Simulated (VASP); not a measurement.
# RbCaH3 (Pm-3m) in VASP: further runs

RbCaH3 is run at these levels: r2SCAN; tasks: single point, relaxation of cell and atoms.

Program: VASP 6.6.1. These are calculated values, not measurements. Logs are shortened: lines on timing, memory, paths and dates and some standing lists are left out, and cuts for length are marked.

### 1 The cell of the first run

The structure is cubic, space group Pm-3m (No. 221). The conventional cell has a = 4.606 Å, b = 4.606 Å, c = 4.606 Å, α = 90.00°, β = 90.00°, γ = 90.00°. Rb (site symmetry m-3m) has 12 H at 3.26 Å and 8 Ca at 3.99 Å within 4.3 Å. Within 3.0 Å of Ca (site symmetry m-3m) lie 6 H at 2.30 Å. H (site symmetry 4/mmm) has 2 Ca at 2.30 Å within 3.0 Å.

### 2 Single point, r2SCAN

POSCAR reads:

```
RbCaH3
1.0
    4.6059501800      0.0000000000      0.0000000000
    0.0000000000      4.6059501800      0.0000000000
    0.0000000000      0.0000000000      4.6059501800
Rb Ca H
1 1 3
Direct
    0.0000000000      0.0000000000      0.0000000000
    0.5000000000      0.5000000000      0.5000000000
    0.0000000000      0.5000000000      0.5000000000
    0.5000000000      0.0000000000      0.5000000000
    0.5000000000      0.5000000000      0.0000000000
```

INCAR.step1 reads:

```
SYSTEM = RbCaH3
ALGO = Normal
EDIFF = 1E-4
ENCUT = 520
GGA = PE
ISMEAR = -1
LASPH = .True.
LCHARG = .False.
LREAL = .False.
LWAVE = .True.
NBANDS = 19
NELM = 100
PREC = Accurate
SIGMA = 0.02
```

INCAR.step2 reads:

```
SYSTEM = RbCaH3
ALGO = Normal
EDIFF = 1E-6
ENCUT = 520
ISIF = 2
ISMEAR = -1
ISTART = 1
LASPH = .True.
LCHARG = .True.
LELF = .True.
LMIXTAU = .True.
LREAL = .False.
LVHAR = .True.
LWAVE = .False.
METAGGA = R2SCAN
NBANDS = 19
NELM = 100
PREC = Accurate
SIGMA = 0.02
```

KPOINTS reads:

```
k-points
0
Gamma
  6 6 6
  0 0 0
```

Potentials or basis: VASP PAW PBE potentials, release 64 (Rb_sv, Ca_sv, H).

Launch:

```sh
cat potpaw_PBE.64/Rb_sv/POTCAR potpaw_PBE.64/Ca_sv/POTCAR potpaw_PBE.64/H/POTCAR > POTCAR
cp INCAR.step1 INCAR
mpirun -np 1 vasp_std > vasp.out
cp INCAR.step2 INCAR
mpirun -np 1 vasp_std > vasp.out
```

OUTCAR:

```text
SYSTEM = RbCaH3
   EDIFF = 1E-6
   ENCUT = 520
   ISIF = 2
   ISMEAR = -1
   ISTART = 1
   LASPH = .True.
   LREAL = .False.
   METAGGA = R2SCAN
   NELM = 100
   PREC = Accurate

 ion  position               nearest neighbor table
   1  0.000  0.000  0.000-   3 3.26   4 3.26   5 3.26   3 3.26   4 3.26   3 3.26   5 3.26   3 3.26
                             4 3.26   5 3.26   4 3.26   5 3.26   2 3.99   2 3.99   2 3.99   2 3.99
   2  0.500  0.500  0.500-   1 3.99   1 3.99   1 3.99   1 3.99   1 3.99   1 3.99   1 3.99   1 3.99

   3  0.000  0.500  0.500-   1 3.26   1 3.26   1 3.26   1 3.26
   4  0.500  0.000  0.500-   1 3.26   1 3.26   1 3.26   1 3.26
   5  0.500  0.500  0.000-   1 3.26   1 3.26   1 3.26   1 3.26

  LATTYP: Found a simple cubic cell.
 ALAT       =     4.6059501800

  Lattice vectors:

 A1 = (   4.6059501800,   0.0000000000,   0.0000000000)
 A2 = (   0.0000000000,   4.6059501800,   0.0000000000)
 A3 = (   0.0000000000,   0.0000000000,   4.6059501800)

Analysis of symmetry for initial positions (statically):
=====================================================================
 Subroutine PRICEL returns:
 Original cell was already a primitive cell.

 Routine SETGRP: Setting up the symmetry group for a
 simple cubic supercell.

 Subroutine GETGRP returns: Found 48 space group operations
 (whereof 48 operations were pure point group operations)
 out of a pool of 48 trial point group operations.

The static configuration has the point symmetry O_h .

Analysis of symmetry for dynamics (positions and initial velocities):
=====================================================================
 Subroutine PRICEL returns:
 Original cell was already a primitive cell.

 Routine SETGRP: Setting up the symmetry group for a
 simple cubic supercell.

 Subroutine GETGRP returns: Found 48 space group operations
 (whereof 48 operations were pure point group operations)
 out of a pool of 48 trial point group operations.

The dynamic configuration has the point symmetry O_h .

 Subroutine INISYM returns: Found 48 space group operations
 (whereof 48 operations are pure point group operations),
 and found     1 'primitive' translations

----------------------------------------------------------------------------------------

                                     Primitive cell

  volume of cell :      97.7142

  direct lattice vectors                    reciprocal lattice vectors
     4.605950180  0.000000000  0.000000000     0.217110468  0.000000000  0.000000000
     0.000000000  4.605950180  0.000000000     0.000000000  0.217110468  0.000000000
     0.000000000  0.000000000  4.605950180     0.000000000  0.000000000  0.217110468

  length of vectors
     4.605950180  4.605950180  4.605950180     0.217110468  0.217110468  0.217110468

  position of ions in fractional coordinates (direct lattice)
     0.000000000  0.000000000  0.000000000
     0.500000000  0.500000000  0.500000000
     0.000000000  0.500000000  0.500000000
     0.500000000  0.000000000  0.500000000
     0.500000000  0.500000000  0.000000000

  ion indices of the primitive-cell ions
   primitive index   ion index
                 1           1
                 2           2
                 3           3
                 4           4
                 5           5

----------------------------------------------------------------------------------------

 KPOINTS: k-points

Automatic generation of k-mesh.
 Grid dimensions read from file:
 generate k-points for:    6    6    6

 Generating k-lattice:

  Cartesian coordinates                     Fractional coordinates (reciprocal lattice)
     0.036185078  0.000000000  0.000000000     0.166666667  0.000000000  0.000000000
     0.000000000  0.036185078  0.000000000     0.000000000  0.166666667  0.000000000
     0.000000000  0.000000000  0.036185078     0.000000000  0.000000000  0.166666667

  Length of vectors
     0.036185078  0.036185078  0.036185078

  Shift w.r.t. Gamma in fractional coordinates (k-lattice)
     0.000000000  0.000000000  0.000000000

 Subroutine IBZKPT returns following result:
 ===========================================

 Found     20 irreducible k-points:

 Following reciprocal coordinates:
            Coordinates               Weight
  0.000000  0.000000  0.000000      1.000000
  0.166667  0.000000  0.000000      6.000000
  0.333333  0.000000  0.000000      6.000000
  0.500000  0.000000  0.000000      3.000000
  0.166667  0.166667  0.000000     12.000000
  0.333333  0.166667  0.000000     24.000000
[... 12 lines left out ...]
  0.500000  0.500000  0.333333      6.000000
  0.500000  0.500000  0.500000      1.000000
   k-points           NKPTS =     20   k-points in BZ     NKDIM =     20   number of bands    NBANDS=     19
   number of dos      NEDOS =    301   number of ions     NIONS =      5
   total plane-waves  NPLWV =  46656
   dimension x,y,z NGX =    36 NGY =   36 NGZ =   36
   dimension x,y,z NGXF=    72 NGYF=   72 NGZF=   72
   ions per type =               1   1   3
   NGX,Y,Z   is equivalent  to a cutoff of  12.99, 12.99, 12.99 a.u.
   NGXF,Y,Z  is equivalent  to a cutoff of  25.99, 25.99, 25.99 a.u.
 SYSTEM =  RbCaH3
   PREC   = accura    normal or accurate (medium, high low for compatibility)
   ISTART =      1    job   : 0-new  1-cont  2-samecut
   ICHARG =      0    charge: 1-file 2-atom 10-const
   ISPIN  =      1    spin polarized calculation?
   LNONCOLLINEAR =      F non collinear calculations
   LSORBIT =      F    spin-orbit coupling
   LASPH  =      T    aspherical Exc in radial PAW
   ENCUT  =  520.0 eV  38.22 Ry    6.18 a.u.   8.56  8.56  8.56*2*pi/ulx,y,z
   NELM   =    100;   NELMIN=  2; NELMDL=  0     # of ELM steps
   EDIFF  = 0.1E-05   stopping-criterion for ELM
   LREAL  =      F    real-space projection
   EDIFFG = 0.1E-04   stopping-criterion for IOM
   NSW    =      0    number of steps for IOM
   IBRION =     -1    ionic relax: 0-MD 1-quasi-New 2-CG
   NFREE  =      0    steps in history (QN), initial steepest desc. (CG)
   ISIF   =      2    stress and relaxation
   ISYM   =      2    0-nonsym 1-usesym 2-fastsym
   POTIM  = 0.5000    time-step for ionic-motion
   TEBEG  =    0.0;   TEEND  =   0.0 temperature during run
   PSTRESS=    0.0 pullay stress
   NELECT =      22.0000    total number of electrons
   NUPDOWN=      -1.0000    fix difference up-down
   EMIN   =  10.00;   EMAX   =-10.00  energy-range for DOS
   EFERMI =   0.00;   METHOD = LEGACY
   ISMEAR =    -1;   SIGMA  =   0.02  broadening in eV -4-tet -1-fermi 0-gaus
   EFERMI_NEDOS =   21; number of points for ismear=-14 and -15
   IALGO  =     38    algorithm
   IMIX   =      4    mixing-type and parameters
     AMIX     =   0.40;   BMIX     =  1.00
     AMIX_MAG =   1.60;   BMIX_MAG =  1.00
  volume/ion in A,a.u.               =      19.54       131.88
  Fermi-wavevector in a.u.,A,eV,Ry     =   0.995932  1.882039 13.495363  0.991881
  Thomas-Fermi vector in A             =   2.127986
   LORBIT       =      0    0 simple, 1 ext, 2 COOP (PROOUT), +10 PAW based schemes
   METAGGA = R2SCAN    functional components
   LHFCALC =     F    Hartree Fock is set to
   AEXX    =    0.0000 exact exchange contribution
   IVDW    =     0    specifies the selected vdW correction
   LEPSILON=     F    determine dielectric tensor
   LRPA    =     F    only Hartree local field effects (RPA)
 non-spin polarized calculation
  energy-cutoff  :      520.00
  volume of cell :       97.71
 maximum number of plane-waves:      2666
 NGX is ok and might be reduce to    36
   NGX = 17   NGY = 17   NGZ = 17

 number of electron      22.0000005 magnetization

 Free energy of the ion-electron system (eV)
  ---------------------------------------------------
  ext. energy  EPLUGINS =         0.00000000
  ---------------------------------------------------
  free energy    TOTEN  =       -33.76818808 eV

  energy without entropy =      -33.76818808  energy(sigma->0) =      -33.76818808

 E-fermi :  -1.3077     XC(G=0):  -7.9543

 val. band max:       -1.7235722379   @ k =   0.5000   0.5000   0.0000
 cond. band min:       2.0755234790   @ k =   0.5000   0.5000   0.0000
 fundamental gap:      3.7990957169
 Fermi energy:        -1.3076729112

 k-point     1 :       0.0000    0.0000    0.0000
  band No.  band energies     occupation
      1     -41.7876      2.00000
      2     -27.8660      2.00000
      3     -21.9117      2.00000
      4     -21.9117      2.00000
      5     -21.9117      2.00000
      6     -11.3783      2.00000
[... 11 lines left out ...]
     18       6.3902      0.00000
     19       6.3902      0.00000

 k-point     2 :       0.1667    0.0000    0.0000
  band No.  band energies     occupation
      1     -41.7874      2.00000
      2     -27.8648      2.00000
      3     -21.9183      2.00000
      4     -21.9114      2.00000
      5     -21.9114      2.00000
      6     -11.4201      2.00000
[... 11 lines left out ...]
     18       5.9888      0.00000
     19       6.8448      0.00000

 k-point     3 :       0.3333    0.0000    0.0000
  band No.  band energies     occupation
      1     -41.7870      2.00000
      2     -27.8624      2.00000
      3     -21.9315      2.00000
      4     -21.9107      2.00000
      5     -21.9107      2.00000
      6     -11.5013      2.00000
[... 11 lines left out ...]
     18       5.5607      0.00000
     19       6.4141      0.00000

 k-point     4 :       0.5000    0.0000    0.0000
  band No.  band energies     occupation
      1     -41.7868      2.00000
      2     -27.8613      2.00000
      3     -21.9381      2.00000
      4     -21.9104      2.00000
      5     -21.9104      2.00000
      6     -11.5408      2.00000
[... 11 lines left out ...]
     18       5.3763      0.00000
     19       5.3763      0.00000

 k-point     5 :       0.1667    0.1667    0.0000
  band No.  band energies     occupation
      1     -41.7872      2.00000
      2     -27.8636      2.00000
      3     -21.9182      2.00000
      4     -21.9179      2.00000
      5     -21.9111      2.00000
      6     -11.4213      2.00000
[... 11 lines left out ...]
     18       6.1259      0.00000
     19       6.9074      0.00000

 k-point     6 :       0.3333    0.1667    0.0000
  band No.  band energies     occupation
      1     -41.7868      2.00000
      2     -27.8612      2.00000
      3     -21.9314      2.00000
      4     -21.9175      2.00000
      5     -21.9105      2.00000
      6     -11.4934      2.00000
[... 11 lines left out ...]
     18       6.2483      0.00000
     19       6.7487      0.00000

 k-point     7 :       0.5000    0.1667    0.0000
  band No.  band energies     occupation
      1     -41.7866      2.00000
      2     -27.8600      2.00000
      3     -21.9380      2.00000
      4     -21.9173      2.00000
      5     -21.9101      2.00000
      6     -11.5308      2.00000
[... 11 lines left out ...]
     18       6.2465      0.00000
     19       6.3383      0.00000

 k-point     8 :       0.3333    0.3333    0.0000
  band No.  band energies     occupation
      1     -41.7864      2.00000
      2     -27.8587      2.00000
      3     -21.9312      2.00000
      4     -21.9309      2.00000
      5     -21.9098      2.00000
      6     -11.4820      2.00000
[... 168 lines left out ...]
 k-point    16 :       0.5000    0.5000    0.1667
  band No.  band energies     occupation
      1     -41.7858      2.00000
      2     -27.8550      2.00000
      3     -21.9373      2.00000
      4     -21.9373      2.00000
      5     -21.9160      2.00000
      6     -11.4952      2.00000
[... 11 lines left out ...]
     18       7.3360      0.00000
     19       7.6152      0.00000

 k-point    17 :       0.3333    0.3333    0.3333
  band No.  band energies     occupation
      1     -41.7858      2.00000
      2     -27.8551      2.00000
      3     -21.9302      2.00000
      4     -21.9301      2.00000
      5     -21.9301      2.00000
      6     -11.4645      2.00000
[... 11 lines left out ...]
     18       7.5551      0.00000
     19       7.5933      0.00000

 k-point    18 :       0.5000    0.3333    0.3333
  band No.  band energies     occupation
      1     -41.7856      2.00000
      2     -27.8539      2.00000
      3     -21.9368      2.00000
      4     -21.9299      2.00000
      5     -21.9296      2.00000
      6     -11.4908      2.00000
[... 11 lines left out ...]
     18       7.5708      0.00000
     19       7.5886      0.00000

 k-point    19 :       0.5000    0.5000    0.3333
  band No.  band energies     occupation
      1     -41.7855      2.00000
      2     -27.8527      2.00000
      3     -21.9365      2.00000
      4     -21.9365      2.00000
      5     -21.9294      2.00000
      6     -11.4841      2.00000
[... 11 lines left out ...]
     18       7.8079      0.00000
     19       8.2842      0.00000

 k-point    20 :       0.5000    0.5000    0.5000
  band No.  band energies     occupation
      1     -41.7853      2.00000
      2     -27.8515      2.00000
      3     -21.9361      2.00000
      4     -21.9361      2.00000
      5     -21.9361      2.00000
      6     -11.4785      2.00000
[... 11 lines left out ...]
     18       8.3706      0.00000
     19       8.5110      0.00000

------------------------ aborting loop because EDIFF is reached ----------------------------------------

  FORCE on cell =-STRESS in cart. coord.  units (eV):
  Direction    XX          YY          ZZ          XY          YZ          ZX
  --------------------------------------------------------------------------------------
  -------------------------------------------------------------------------------------
  Total       -0.8074218     -0.8074218     -0.8074218      0.0000000      0.0000000     -0.0000000
  in kB      -13.2389436    -13.2389436    -13.2389436      0.0000000      0.0000000     -0.0000000
  external PRESSURE =     -13.2389436 kB  Pullay stress =       0.0000000 kB

 VOLUME and BASIS-vectors are now :
 -----------------------------------------------------------------------------
  energy-cutoff  :      520.00
  volume of cell :       97.71
      direct lattice vectors                 reciprocal lattice vectors
     4.605950180  0.000000000  0.000000000     0.217110468  0.000000000  0.000000000
     0.000000000  4.605950180  0.000000000     0.000000000  0.217110468  0.000000000
     0.000000000  0.000000000  4.605950180     0.000000000  0.000000000  0.217110468

 POSITION                                       TOTAL-FORCE (eV/Angst)
 -----------------------------------------------------------------------------------
      0.00000      0.00000      0.00000         0.000000      0.000000      0.000000
      2.30298      2.30298      2.30298         0.000000      0.000000      0.000000
      0.00000      2.30298      2.30298         0.000000      0.000000      0.000000
      2.30298      0.00000      2.30298         0.000000      0.000000      0.000000
      2.30298      2.30298      0.00000         0.000000      0.000000      0.000000
 -----------------------------------------------------------------------------------
    total drift:                                0.000000      0.000000      0.000000

  FREE ENERGIE OF THE ION-ELECTRON SYSTEM (eV)
  ---------------------------------------------------
  free  energy   TOTEN  =       -33.7681880811 eV

  energy  without entropy=      -33.7681880811  energy(sigma->0) =      -33.76818808
```

It took 90 s on 1 thread of Intel Xeon Platinum 8259CL at 2.50GHz (Skylake/Cascade Lake), shared host; peak memory 0.23 GiB.

Results:

- Free energy: -33.7682 eV
- Pressure: -1.3 GPa
- Band gap on the k mesh: 3.80 eV

Caveat: the PAW data sets were made with another functional, which shifts forces and pressure a little.

### 3 Relaxation of cell and atoms, r2SCAN

This run uses another cell than the first one, of 18.80 Å³/atom.

POSCAR: that of step 2 with these lines changed.

```diff
@@ -2,5 +2,5 @@
 1.0
-    4.6059501800      0.0000000000      0.0000000000
-    0.0000000000      4.6059501800      0.0000000000
-    0.0000000000      0.0000000000      4.6059501800
+    4.5470000000      0.0000000000      0.0000000000
+    0.0000000000      4.5470000000      0.0000000000
+    0.0000000000      0.0000000000      4.5470000000
 Rb Ca H
```

INCAR.step1 reads:

```
  ALGO = Normal
  EDIFF = 1E-4
  ENCUT = 600
  GGA = PE
  ISMEAR = -1
  LASPH = T
  LCHARG = F
  LREAL = F
  LWAVE = T
  NELM = 100
  PREC = Accurate
  SIGMA = 0.02
```

INCAR.step2 reads:

```
  ALGO = Normal
  EDIFF = 1E-7
  EDIFFG = -0.01
  ENCUT = 600
  IBRION = 2
  ISIF = 3
  ISMEAR = -1
  ISTART = 1
  LASPH = T
  LCHARG = F
  LMIXTAU = T
  LREAL = F
  LWAVE = F
  METAGGA = R2SCAN
  NELM = 100
  NSW = 80
  PREC = Accurate
  SIGMA = 0.02
```

KPOINTS reads:

```
k-points
0
Gamma
  6 6 6
```

Potentials or basis: VASP PAW PBE potentials, release 64 (Rb_sv, Ca_sv, H).

Launch:

```sh
cat potpaw_PBE.64/Rb_sv/POTCAR potpaw_PBE.64/Ca_sv/POTCAR potpaw_PBE.64/H/POTCAR > POTCAR
cp INCAR.step1 INCAR
mpirun -np 1 vasp_std > vasp.out
cp INCAR.step2 INCAR
mpirun -np 1 vasp_std > vasp.out
```

Run time: 4.2 min. Hardware: 1 thread of Intel Xeon Platinum 8259CL at 2.50GHz (Skylake/Cascade Lake), shared host; peak memory 0.25 GiB.

The run converged. Its results:

| Item | Value |
| --- | --- |
| Free energy | -33.7916 eV |
| Relaxed volume | 18.51 Å³/atom |
| Relaxed cell | a = 4.524 Å, b = 4.524 Å, c = 4.524 Å, α = 90.00°, β = 90.00°, γ = 90.00° |
| Space group after relaxing (to 0.1 Å) | Pm-3m (No. 221) |
| Energy gained by relaxing | 0.4 meV/atom |
| Ionic steps | 3 |
| Pressure after relaxing | 0.0 GPa |
| Band gap on the k mesh | 3.77 eV |

The path:
| step | energy change (eV) | largest force (eV/Å) | pressure (GPa) | volume (Å³) |
| --- | --- | --- | --- | --- |
| 1 | 0.0000 | 0.0000 | -0.41 | 94.01 |
| 2 | -0.0014 | 0.0000 | -0.24 | 93.35 |
| 3 | -0.0020 | 0.0000 | -0.03 | 92.57 |

Final structure:
```
CELL_PARAMETERS angstrom
4.52361 0.00000 0.00000
0.00000 4.52361 0.00000
0.00000 0.00000 4.52361
ATOMIC_POSITIONS crystal
Rb 0.00000 0.00000 0.00000
Ca 0.50000 0.50000 0.50000
H 0.00000 0.50000 0.50000
H 0.50000 0.00000 0.50000
H 0.50000 0.50000 0.00000
```

Levels at points of the mesh, in eV from the valence-band top:
| k point | band 9 | band 10 | band 11 | band 12 | band 13 | band 14 |
| --- | --- | --- | --- | --- | --- | --- |
| (0.00, 0.00, 0.00) | -2.69 | -0.37 | -0.37 | 6.90 | 6.90 | 6.90 |
| (0.50, 0.00, 0.00) | -1.47 | -0.63 | -0.14 | 6.35 | 6.35 | 6.49 |
| (0.50, 0.50, 0.00) | -1.11 | 0.00 | 0.00 | 3.77 | 5.72 | 5.72 |
| (0.50, 0.50, 0.50) | -0.19 | -0.19 | -0.19 | 5.04 | 5.04 | 5.04 |

Caveat: the PAW data sets were made with another functional, which shifts forces and pressure a little.
